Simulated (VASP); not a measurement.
# Si (P6_3/mmc) in VASP: further runs, part 2 of 2

VASP 6.6.1. Earlier steps stand in the parts before.

### 5 Single point, r2SCAN (strain -0.040 along x and y, -0.080 along z)

POSCAR reads:

```
Si
1.0
    3.6780647621      0.0000000000      0.0000000000
   -1.8390323811      3.1852975207      0.0000000000
    0.0000000000      0.0000000000      5.8260122402
Si
4
Direct
    0.3333333333      0.6666666667      0.0630095000
    0.6666666667      0.3333333333      0.5630095000
    0.3333333333      0.6666666667      0.4369905000
    0.6666666667      0.3333333333      0.9369905000
```

INCAR.step1 reads:

```
PREC = Accurate ; ENCUT = 520
ISMEAR = 0 ; SIGMA = 0.05
LREAL = F ; LASPH = T
NELM = 80 ; NBANDS = 16
GGA = PE ; ALGO = Normal
EDIFF = 1E-4 ; LWAVE = T
LCHARG = F
```

INCAR.step2 reads:

```
PREC = Accurate ; ENCUT = 520
EDIFF = 1E-6 ; ISMEAR = 0
SIGMA = 0.05 ; LREAL = F
LASPH = T ; NELM = 80
ALGO = Normal ; ISIF = 2
LWAVE = F ; LCHARG = F
METAGGA = R2SCAN ; LMIXTAU = T
NBANDS = 16 ; ISTART = 1
```

KPOINTS reads:

```
Automatic mesh
0
Gamma
  12 12 6
```

Potentials or basis: VASP PAW PBE potentials, release 64 (Si).

Started as:

```console
cat potpaw_PBE.64/Si/POTCAR > POTCAR
cp INCAR.step1 INCAR
mpirun -np 1 vasp_std > vasp.out
cp INCAR.step2 INCAR
mpirun -np 1 vasp_std > vasp.out
```

OUTCAR:

```text
PREC = Accurate
   ENCUT = 520
   EDIFF = 1E-6
   ISMEAR = 0
   LREAL = F
   LASPH = T
   NELM = 80
   ISIF = 2
   METAGGA = R2SCAN
   ISTART = 1

 ion  position               nearest neighbor table
   1  0.333  0.667  0.063-   3 2.18   4 2.25   4 2.25   4 2.25
   2  0.667  0.333  0.563-   4 2.18   3 2.25   3 2.25   3 2.25
   3  0.333  0.667  0.437-   1 2.18   2 2.25   2 2.25   2 2.25
   4  0.667  0.333  0.937-   2 2.18   1 2.25   1 2.25   1 2.25

  LATTYP: Found a hexagonal cell.
 ALAT       =     3.6780647621
 C/A-ratio  =     1.5839884877

  Lattice vectors:

 A1 = (   3.6780647621,   0.0000000000,   0.0000000000)
 A2 = (  -1.8390323811,   3.1852975207,   0.0000000000)
 A3 = (   0.0000000000,   0.0000000000,   5.8260122402)

Analysis of symmetry for initial positions (statically):
=====================================================================
 Subroutine PRICEL returns:
 Original cell was already a primitive cell.

 Routine SETGRP: Setting up the symmetry group for a
 hexagonal supercell.

 Subroutine GETGRP returns: Found 24 space group operations
 (whereof 12 operations were pure point group operations)
 out of a pool of 24 trial point group operations.

The static configuration has the point symmetry D_3d.
 The point group associated with its full space group is D_6h.

Analysis of symmetry for dynamics (positions and initial velocities):
=====================================================================
 Subroutine PRICEL returns:
 Original cell was already a primitive cell.

 Routine SETGRP: Setting up the symmetry group for a
 hexagonal supercell.

 Subroutine GETGRP returns: Found 24 space group operations
 (whereof 12 operations were pure point group operations)
 out of a pool of 24 trial point group operations.

[... 118 lines left out ...]
   EMIN   =  10.00;   EMAX   =-10.00  energy-range for DOS
   EFERMI =   0.00;   METHOD = LEGACY
   ISMEAR =     0;   SIGMA  =   0.05  broadening in eV -4-tet -1-fermi 0-gaus
   EFERMI_NEDOS =   21; number of points for ismear=-14 and -15
   IALGO  =     38    algorithm
   IMIX   =      4    mixing-type and parameters
     AMIX     =   0.40;   BMIX     =  1.00
     AMIX_MAG =   1.60;   BMIX_MAG =  1.00
  volume/ion in A,a.u.               =      17.06       115.15
  Fermi-wavevector in a.u.,A,eV,Ry     =   1.009411  1.907510 13.863112  1.018910
  Thomas-Fermi vector in A             =   2.142337
   LORBIT       =      0    0 simple, 1 ext, 2 COOP (PROOUT), +10 PAW based schemes
   METAGGA = R2SCAN    functional components
   LHFCALC =     F    Hartree Fock is set to
   AEXX    =    0.0000 exact exchange contribution
   IVDW    =     0    specifies the selected vdW correction
   LEPSILON=     F    determine dielectric tensor
   LRPA    =     F    only Hartree local field effects (RPA)
 non-spin polarized calculation
 Gauss-broadening in eV      SIGMA  =   0.05
  energy-cutoff  :      520.00
  volume of cell :       68.26
 maximum number of plane-waves:      1874
 NGX is ok and might be reduce to    28
   NGX = 13   NGY = 13   NGZ = 21

 number of electron      15.9999999 magnetization

 Free energy of the ion-electron system (eV)
  ---------------------------------------------------
  ext. energy  EPLUGINS =         0.00000000
  ---------------------------------------------------
  free energy    TOTEN  =       -34.19796793 eV

  energy without entropy =      -34.19782155  energy(sigma->0) =      -34.19789474

 E-fermi :   7.8397     XC(G=0): -10.5015

 val. band max:        7.8371503433   @ k =   0.5000   0.0000   0.0000
 cond. band min:       7.8692273793   @ k =   0.0000   0.0000   0.0000
 fundamental gap:      0.0320770359
 Fermi energy:         7.8397156360

 k-point     1 :       0.0000    0.0000    0.0000
  band No.  band energies     occupation
      1      -6.2851      2.00000
      2      -3.0681      2.00000
      3      -0.7145      2.00000
      4       5.6754      2.00000
      5       5.6754      2.00000
      6       7.4728      2.00000
[... 433 lines left out ...]
      3      -0.1771      2.00000
      4       2.1265      2.00000
      5       2.6892      2.00000
      6       4.2798      2.00000
[... 8 lines left out ...]
     15      15.2497      0.00000
     16      16.0158      0.00000

 [... further k-points ...]
[... 5 lines left out ...]
  --------------------------------------------------------------------------------------
  -------------------------------------------------------------------------------------
  Total        7.3157008      7.3157008     14.6365056     -0.0000000      0.0000000      0.0000000
  in kB      171.7219247    171.7219247    343.5636582     -0.0000000      0.0000000      0.0000000
  external PRESSURE =     229.0025025 kB  Pullay stress =       0.0000000 kB

 VOLUME and BASIS-vectors are now :
 -----------------------------------------------------------------------------
  energy-cutoff  :      520.00
  volume of cell :       68.26
      direct lattice vectors                 reciprocal lattice vectors
     3.678064762  0.000000000  0.000000000     0.271882108  0.156971208  0.000000000
    -1.839032381  3.185297521  0.000000000     0.000000000  0.313942416  0.000000000
     0.000000000  0.000000000  5.826012240     0.000000000  0.000000000  0.171643992

 POSITION                                       TOTAL-FORCE (eV/Angst)
 -----------------------------------------------------------------------------------
     -0.00000      2.12353      0.36709         0.000000     -0.000000     -0.866075
      1.83903      1.06177      3.28010        -0.000000      0.000000     -0.866075
     -0.00000      2.12353      2.54591         0.000000     -0.000000      0.866075
      1.83903      1.06177      5.45892        -0.000000      0.000000      0.866075
 -----------------------------------------------------------------------------------
    total drift:                               -0.000000      0.000000     -0.000000

  FREE ENERGIE OF THE ION-ELECTRON SYSTEM (eV)
  ---------------------------------------------------
  free  energy   TOTEN  =       -34.1979679341 eV

  energy  without entropy=      -34.1978215476  energy(sigma->0) =      -34.19789474
```

OUTCAR.step1:

```text
PREC = Accurate
   ENCUT = 520
   ISMEAR = 0
   LREAL = F
[... 688 lines left out ...]
     -0.00000      2.12353      0.36709        -0.000000      0.000000     -0.875563
      1.83903      1.06177      3.28010        -0.000000     -0.000000     -0.875563
     -0.00000      2.12353      2.54591        -0.000000      0.000000      0.875563
      1.83903      1.06177      5.45892         0.000000     -0.000000      0.875563
 -----------------------------------------------------------------------------------
    total drift:                               -0.000000      0.000000     -0.000000

  FREE ENERGIE OF THE ION-ELECTRON SYSTEM (eV)
  ---------------------------------------------------
  free  energy   TOTEN  =       -20.7184222728 eV

  energy  without entropy=      -20.7180644891  energy(sigma->0) =      -20.71824338
```

It took 3.5 min on 1 thread of Intel Xeon 6975P-C, shared host; peak memory 0.22 GiB.

What came out:

- Free energy: -34.1980 eV
- Pressure: 22.9 GPa
- Largest force: 0.866 eV/Å
- Band gap on the k mesh: zero (bands 8 and 9 overlap by 0.03 eV)

Forces in eV/Å, atoms in the order of the input:
```
Si   0.000  0.000 -0.866
Si   0.000  0.000 -0.866
Si   0.000  0.000  0.866
Si   0.000  0.000  0.866
```

Levels at points of the mesh, in eV from the Fermi level:
| k point | band 6 | band 7 | band 8 | band 9 | band 10 | band 11 |
| --- | --- | --- | --- | --- | --- | --- |
| (0.00, 0.00, 0.00) | -0.37 | 0.03 | 0.03 | 1.30 | 1.75 | 1.75 |
| (0.50, 0.00, 0.00) | -3.98 | -3.86 | -1.66 | 0.00 | 2.87 | 2.91 |
| (0.00, 0.00, 0.50) | -1.35 | -1.35 | -1.35 | 2.23 | 2.23 | 2.98 |
| (0.50, 0.00, 0.50) | -3.11 | -2.77 | -2.77 | 1.03 | 1.03 | 1.85 |

Caveat: the cell differs from its parent crystal (strain -0.040 along x and y, -0.080 along z); the stress differs between the axes, so the cell is off its rest shape; semilocal functionals underestimate gaps, so a narrow gap can read as zero; the PAW data sets were made with another functional, which shifts forces and pressure a little.

### 6 Single point, r2SCAN (strain -0.080 along x and y, +0.040 along z)

POSCAR reads:

```
Si
1.0
    3.5248120637      0.0000000000      0.0000000000
   -1.7624060319      3.0525767907      0.0000000000
    0.0000000000      0.0000000000      6.5859268802
Si
4
Direct
    0.3333333333      0.6666666667      0.0630095000
    0.6666666667      0.3333333333      0.5630095000
    0.3333333333      0.6666666667      0.4369905000
    0.6666666667      0.3333333333      0.9369905000
```

INCAR.step1 reads:

```
PREC = Accurate
ENCUT = 520
ISMEAR = 0
SIGMA = 0.05
LREAL = F
LASPH = T
NELM = 60
NBANDS = 16
GGA = PE
ALGO = Normal
EDIFF = 1E-4
LWAVE = T
LCHARG = F
```

INCAR.step2 reads:

```
PREC = Accurate
ENCUT = 520
EDIFF = 1E-6
ISMEAR = 0
SIGMA = 0.05
LREAL = F
LASPH = T
NELM = 60
ALGO = Normal
ISIF = 2
LWAVE = F
LCHARG = F
METAGGA = R2SCAN
LMIXTAU = T
NBANDS = 16
ISTART = 1
```

KPOINTS is that of step 5.

Potentials or basis: VASP PAW PBE potentials, release 64 (Si).

Started as:

```console
cat potpaw_PBE.64/Si/POTCAR > POTCAR
cp INCAR.step1 INCAR
mpirun -np 1 vasp_std > vasp.out
cp INCAR.step2 INCAR
mpirun -np 1 vasp_std > vasp.out
```

Wall time 3.9 min (1 thread of Intel Xeon 6975P-C, shared host); peak memory 0.22 GiB.

The run converged. Its results:

```yaml
Free_energy: -33.9774 eV
Pressure: 18.2 GPa
Largest_force: 1.690 eV/Å
Band_gap_on_the_k_mesh: 0.32 eV
```

Forces on the atoms (eV/Å):
```
Si   0.000  0.000  1.690
Si   0.000  0.000  1.690
Si   0.000  0.000 -1.690
Si   0.000  0.000 -1.690
```

Stress tensor (GPa, compression positive):
```
29.51  0.00  0.00
 0.00 29.51  0.00
 0.00  0.00 -4.42
```

Levels at points of the mesh, in eV from the valence-band top:
```
           k point  band 4  band 5  band 6  band 7  band 8  band 9  band 10  band 11  band 12  band 13
(0.00, 0.00, 0.00)   -1.16   -1.16   -1.08    0.00    0.00    0.32     2.73     2.73     3.12     4.41
(0.50, 0.00, 0.00)   -7.37   -5.39   -3.56   -3.25   -1.98    0.76     2.47     2.55     3.29     3.75
(0.00, 0.00, 0.50)   -5.57   -0.68   -0.68   -0.68   -0.68    3.28     3.28     3.49     3.49     3.49
(0.50, 0.00, 0.50)   -8.41   -3.35   -3.35   -2.72   -2.72    0.57     0.57     1.45     1.45     6.03
```

Caveat: the cell differs from its parent crystal (strain -0.080 along x and y, +0.040 along z); the stress differs between the axes, so the cell is off its rest shape; the PAW data sets were made with another functional, which shifts forces and pressure a little.

### 7 The runs side by side

| cell | gap on the mesh (eV) | pressure (GPa) | largest force (eV/Å) |
| --- | --- | --- | --- |
| a = 3.525, b = 3.525, c = 5.826 Å, angles 90.0, 90.0, 120.0°, 4 atoms | none | 40.3 | 0.15 |
| a = 3.525, b = 3.525, c = 6.079 Å, angles 90.0, 90.0, 120.0°, 4 atoms | 0.06 | 31.0 | 1.03 |
| a = 3.525, b = 3.525, c = 6.333 Å, angles 90.0, 90.0, 120.0°, 4 atoms | 0.22 | 23.8 | 1.51 |
| a = 3.678, b = 3.678, c = 5.826 Å, angles 90.0, 90.0, 120.0°, 4 atoms | none | 22.9 | 0.87 |
| a = 3.525, b = 3.525, c = 6.586 Å, angles 90.0, 90.0, 120.0°, 4 atoms | 0.32 | 18.2 | 1.69 |

Alike in all rows: task single point; level r2SCAN; potentials or basis VASP PAW PBE potentials, release 64 (Si); no spin polarisation; k mesh 12 × 12 × 6; cutoff (eV) 520; smearing gaussian 0.05 eV.

Caveats: the PAW data sets were made with another functional, which shifts forces and pressure a little; the stress differs between the axes, so the cell is off its rest shape (at least some runs); semilocal functionals underestimate gaps, so a narrow gap can read as zero (at least some runs).

Total energies depend on the potentials used, so only differences within one code and one set of settings carry meaning.
